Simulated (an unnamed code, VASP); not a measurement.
# RbIO3 (R3m) in two plane-wave programs, part 2 of 2

Aim: how closely do two programs agree when they are given the same cell, functional and k mesh? The cell is taken from a series of runs on this material, whose earlier steps may have relaxed, scaled, displaced or heated it; both programs get it as it stands.

VASP 6.6.1 and the unnamed code.

So far: The starting structure; VASP: relaxation of cell and atoms, PBEsol.

## (3) the unnamed code: relaxation of cell and atoms, PBEsol

Level of this step: the unnamed code beside VASP: Kohn-Sham DFT, plane waves, PBEsol (unnamed code).

The unnamed code runs on its default PAW (the set named soft_2) files.

The same cell, functional and mesh now go to the unnamed code.

Input file input.yaml:

```yaml
crystal:
  lattice:
    - [3.1877289, 1.8404362, 2.6221107]
    - [-3.1877289, 1.8404362, 2.6221107]
    - [0.0, -3.6808723, 2.6221107]
  atoms:
    - { symbol: Rb, position: [0.51564295, 0.51564295, 0.51564295] }
    - { symbol: I, position: [0.0010502, 0.0010502, 0.0010502] }
    - { symbol: O, position: [0.03653259, 0.60194167, 0.03653259] }
    - { symbol: O, position: [0.03653259, 0.03653259, 0.60194167] }
    - { symbol: O, position: [0.60194167, 0.03653259, 0.03653259] }
basis:
  ecutwfc: 420
  xc_grid: 2
hamiltonian:
  xc: pbesol
kpoints:
  mp_grid: { grid: [6, 6, 6] }
scf:
  occupations: { method: fixed }
  max_iter: 100
relax:
  f_tol: 0.005
  max_steps: 60
  cell: {}
output:
  forces: true
  stress: true
checkpoint:
  write: "../cell.run"
  compress: false
  write_wavefunctions: false
  write_every: 100000
```

Started as:

```console
$ dft run input.yaml --threads 4 --pin off --max-ram 7536MiB --backend cpu --events-out ev --progress --plain --runs-dir out
```

Numbers of over 12 decimals in the logs are rounded to 6 here.

Log:

```text
Engine: dft, aarch64-unknown-linux-gnu
Pseudopotentials: kind: paw
Pseudopotential: Rb, paw, valence charge 9, recommended cutoff 420 eV (normal), Rb.paw
Pseudopotential: I, paw, valence charge 17, recommended cutoff 420 eV (normal), I.paw
Pseudopotential: O, paw, valence charge 6, recommended cutoff 420 eV (normal), O.paw
Functional definition: PBEsol
  exchange = pbesol_x
  correlation = pbesol_c
Crystal: 5 atoms, lattice volume = 92.301 Å³
Basis set: ecut = 420 eV, 1803 PW (Γ), exchange–correlation on 64×64×64 points (8 copies of the dense FFT grid, shifted against one another)
Bands: 27, of which v1, the nominal top of the filled ones, is band 22 counted from 1 (21 counted from 0)
Symmetry: 6 space group operations
Space group: R3m (ITA 160), of the structure as read, at distance tolerance 4.5e-5 Å
k-points: 32 of 216 (time reversal used)
Non-local potential: Rb, projectors of the file, l = 0: 3, l = 1: 2, l = 2: 2
Non-local potential: I, projectors of the file, l = 0: 2, l = 1: 2, l = 2: 2, l = 3: 2
Non-local potential: O, projectors of the file, l = 0: 2, l = 1: 2, l = 2: 1
PAW form: soft (Blöchl's): semilocal exchange-correlation on the pseudo side does not see the compensation charge
PAW frozen core: Rb, regenerated for the run's functional, and the local potential with it (the file was generated under x = pbe(κ = 0.804, μ = 0.219515), c = pbe(β = 0.066725))
PAW frozen core: I, regenerated for the run's functional, and the local potential with it (the file was generated under x = pbe(κ = 0.804, μ = 0.219515), c = pbe(β = 0.066725))
PAW frozen core: O, regenerated for the run's functional, and the local potential with it (the file was generated under x = pbe(κ = 0.804, μ = 0.219515), c = pbe(β = 0.066725))
PAW one-centre angular grid: Rb, 110 points (default); XC on 64 Gauss nodes
PAW one-centre angular grid: I, 590 points (default); XC on 64 Gauss nodes
PAW one-centre angular grid: O, 110 points (default); XC on 64 Gauss nodes
Initial density: superposition of atomic densities (neutral atoms: chi_scale 0, normalization atom), corrected by the library's trained network
Initial wavefunctions: pseudopotential atomic-orbital guess
Functional: x = pbesol(κ = 0.804, μ = 0.123457), c = pbesol(β = 0.046)
SCF iter   1: F=—  HF=-12329.151849 eV  |F-HF|=—  |Δ(HF+E_count)|=         —  Δρ=1.23e-2  dr2=1.17e-1  ethr=1.77e-3  ⟨swp⟩=5.1  Hψ=4098  notcnv=0  defer=89
preconditioner: auto → Resta (q_TF=auto, 2.411 Å⁻¹)  ε∞=3.7  [insulator: Δε(μ)=2.715 eV  Ē_g=13.392 eV  n_scr=20 (ndim 8)  ℏωp=21.9 eV  f_vac=0.060  ε∞_Penn≈3.7]
SCF iter   2: F=—  HF=-12329.123058 eV  |F-HF|=—  |Δ(HF+E_count)|=   2.88e-2  Δρ=3.16e-3  dr2=4.92e-3  ethr=2.67e-4  ⟨swp⟩=3.0  Hψ=1713  notcnv=0  defer=94
SCF iter   3: F=—  HF=-12329.122183 eV  |F-HF|=—  |Δ(HF+E_count)|=   8.75e-4  Δρ=1.11e-3  dr2=5.95e-4  ethr=1.12e-5  ⟨swp⟩=3.0  Hψ=1376  notcnv=0  defer=94
SCF iter   4: F=—  HF=-12329.122427 eV  |F-HF|=—  |Δ(HF+E_count)|=   2.44e-4  Δρ=1.57e-4  dr2=2.25e-5  ethr=1.35e-6  ⟨swp⟩=2.0  Hψ=1536  notcnv=0  defer=94
SCF iter   5: F=—  HF=-12329.122411 eV  |F-HF|=—  |Δ(HF+E_count)|=   1.58e-5  Δρ=2.80e-5  dr2=8.26e-7  ethr=5.12e-8  ⟨swp⟩=2.0  Hψ=1253  notcnv=0  defer=85
SCF iter   6: F=-12329.122412 eV  HF=-12329.122412 eV  |F-HF|=3.94e-8  |Δ(HF+E_count)|=   6.23e-7  Δρ=8.95e-6  dr2=5.98e-8  ethr=2.27e-10  ⟨swp⟩=5.1  Hψ=3652  notcnv=0
SCF 1 converged in 6 iterations: F = -12329.122412 eV  dr2 = 5.98e-8
  greatest PAW one-centre occupation: 1.000 electrons in one spin orbital (limit 2), on the I atom at site 1 (counted from 0), in its partial waves of l = 2
relax step   1: F+E_penalty+E_count = -12329.12241164 eV  Δ(F+E_penalty+E_count) = +0.000e0 eV  max|allowed force component| = 6.405e-1 eV/Å  Δτ_max = 0.0000 Å  P = +0.920 GPa  Ω = 92.301 Å³  (6 SCF iters, dr2 threshold 1.00e-7 eV, accepted)
[...]
relax step   4: F+E_penalty+E_count = -12329.14493985 eV  Δ(F+E_penalty+E_count) = -7.880e-4 eV  max|allowed force component| = 2.914e-3 eV/Å  Δτ_max = 0.0109 Å  P = -0.019 GPa  Ω = 90.312 Å³  energy of the carried Pulay correction = +5.325e-3 eV  (5 SCF iters, dr2 threshold 5.00e-7 eV, accepted)
[...]
relax step   5: F+E_penalty+E_count = -12329.14007187 eV  Δ(F+E_penalty+E_count) = +4.868e-3 eV  max|allowed force component| = 2.410e-3 eV/Å  Δτ_max = 0.0000 Å  P = -0.111 GPa  Ω = 90.312 Å³  stress off target by 1.24e-1 GPa  SCF on the basis re-selected at this cell (its energy is not comparable with the rows above)  (6 SCF iters)
[...]
relax step   6: F+E_penalty+E_count = -12329.14096318 eV  Δ(F+E_penalty+E_count) = -8.913e-4 eV  max|allowed force component| = 4.394e-3 eV/Å  Δτ_max = 0.0018 Å  P = -0.008 GPa  Ω = 90.021 Å³  energy of the carried Pulay correction = +7.800e-4 eV  (5 SCF iters, dr2 threshold 3.87e-8 eV, accepted)
[...]
relax step   7: F+E_penalty+E_count = -12329.14017176 eV  Δ(F+E_penalty+E_count) = +7.914e-4 eV  max|allowed force component| = 4.362e-3 eV/Å  Δτ_max = 0.0000 Å  P = -0.016 GPa  Ω = 90.021 Å³  stress off target by 1.78e-2 GPa  SCF on the basis re-selected at this cell (its energy is not comparable with the rows above)  (6 SCF iters)
basis re-selected at this cell: Δ(F+E_penalty+E_count) = +7.914e-4 eV, ΔP = -0.007 GPa vs the last step (what re-selecting the basis moved, of the pressure what is left beyond the Pulay correction that the steps carried, after the strain that the cell walked since its last selection, with what the two solves' SCF thresholds leave and, on support functions, any second-order correction that the steps lacked; it is no m [...]
SCF converged after 6 iterations
Free energy (F): -12329.140172 eV
Harris-Foulkes:  -12329.140172 eV  (|F-HF|=3.64e-12)
Internal energy: -12329.140172 eV  (E = F + TS)
E sigma→0 (E₀):  -12329.140172 eV
Fermi energy:    5.736293 eV
--- Per-component energies (eV) ---
  E_band       = -494.919545
  E_kinetic    = 907.691300
  E_local      = -3869.950130  (includes V_loc(G=0)·N_el)
  E_nonlocal   = 229.967197
  E_hartree    = 1670.784831
  E_xc         = -475.665440
  E_vxc        = -545.991881  (∫ρ·V_xc dr)
  E_paw        = -7760.584215  (= ΣΔE_a)
  E_vpaw       = -558.213237  (= ΣTr[D̂ρ^β])
  E_aug_tail   = 0.007486  (compensation charges beyond the density's cutoff)
  E_ewald      = -3032.032878
  E_core_change = 0.641677  (= ΣΔE_core)
  E_smearing   = -0.000000  (= −TS)
  E_closure    = 0.000000  (closes the sum)
  Σ components = -12329.140172   (vs F -12329.140172, Δ=0.00e0)
--- Forces (eV/Å), atoms counted from 1 ---
  atom   1  Rb    -0.00000000     0.00000000     0.00265218
  atom   2  I     -0.00000000     0.00000000     0.00436255
  atom   3  O     -0.00112194     0.00064775    -0.00233804
  atom   4  O      0.00000000    -0.00129551    -0.00233804
  atom   5  O      0.00112194     0.00064775    -0.00233804
  max |Σ_I F_I| component: 6.16e-7 eV/Å
--- Stress (GPa, compression-positive) ---
       -0.017822      -0.000000       0.000000
       -0.000000      -0.017822       0.000000
        0.000000       0.000000      -0.011152
  P = ⅓ Tr σ = -0.0156 GPa (-0.156 kbar)
--- Relaxed structure (5 steps of the walk, 5 accepted, 2 SCFs on fresh bases) ---
  F+E_penalty+E_count = -12329.14017176 eV   max|allowed force component| = 4.362e-3 eV/Å   (the final SCF, on the basis selected at the relaxed cell)
  cell:  # Å, volume = 90.0206 Å³
    - [3.154873, 1.821467, 2.610884]
    - [-3.154873, 1.821467, 2.610884]
    - [2.8080574322908556e-18, -3.642933, 2.610884]
  atoms:
    - { symbol: Rb, position: [0.514354, 0.514354, 0.514354] }
    - { symbol: I, position: [0.00275042, 0.00275042, 0.00275042] }
    - { symbol: O, position: [0.039219, 0.596157, 0.039219] }
    - { symbol: O, position: [0.039219, 0.039219, 0.596157] }
    - { symbol: O, position: [0.596157, 0.039219, 0.039219] }
```

Run time: 11 s. Hardware: 4 threads of Arm Neoverse V2, shared host.

In the SCF lines HF is the Harris–Foulkes energy and dr2 the Hartree energy of the density residual, in eV; the loop may stop once dr2 is under the threshold and the program's other checks hold. Hψ counts applications of the Hamiltonian.

## (4) Differences

Known differences besides the potentials themselves: fixed occupations in the unnamed code, narrow Gaussian smearing in VASP; the data sets hold 44 valence electrons in the unnamed code (on its default PAW (the set named soft_2) files) and 34 in VASP; the cutoff is 420 eV in the unnamed code and 600 eV in VASP; the unnamed code makes its cores anew for this functional, VASP keeps those of its PBE data sets; the unnamed code adds a Pulay correction to the stress that steers its cell, VASP none. Total energies have different zeros and are not compared.

Compared:

```tsv
quantity	unnamed code	VASP	difference
volume (Å³)	90.02	88.97	+1.18 %
edge a after relaxation, in the typed setting (Å)	4.482	4.464	+0.39 %
```

## (5) What came out

```json
{
 "difference in volume (relaxation of cell and atoms, PBEsol)": "1.2 %"
}
```

In words: The difference in volume is 1.2 % (relaxation of cell and atoms, PBEsol), at about the 1.2 % picked in this series as the mark of a large difference, as far as the stopping tolerances let one tell. The data sets hold unlike numbers of valence electrons (44 in the unnamed code and 34 in VASP), so part of the differences may come from the potentials. How closely two codes agree says nothing of how well the functional describes the real material.

[Lines on the potential files, build, host, timing and source positions are cut from VASP's logs without a mark.]

[Logs are printed without paths, hosts, clocks, repeated set-up lines and the standing remarks that a program may print on its own settings, such as how far it seeks lower states.]

[Hosts, paths, dates, database ids (printed as entryN), source tags and the programs' standing remarks are cut or masked in the printed files.]

[VASP runs that did not converge can be left out without a line of their own.]
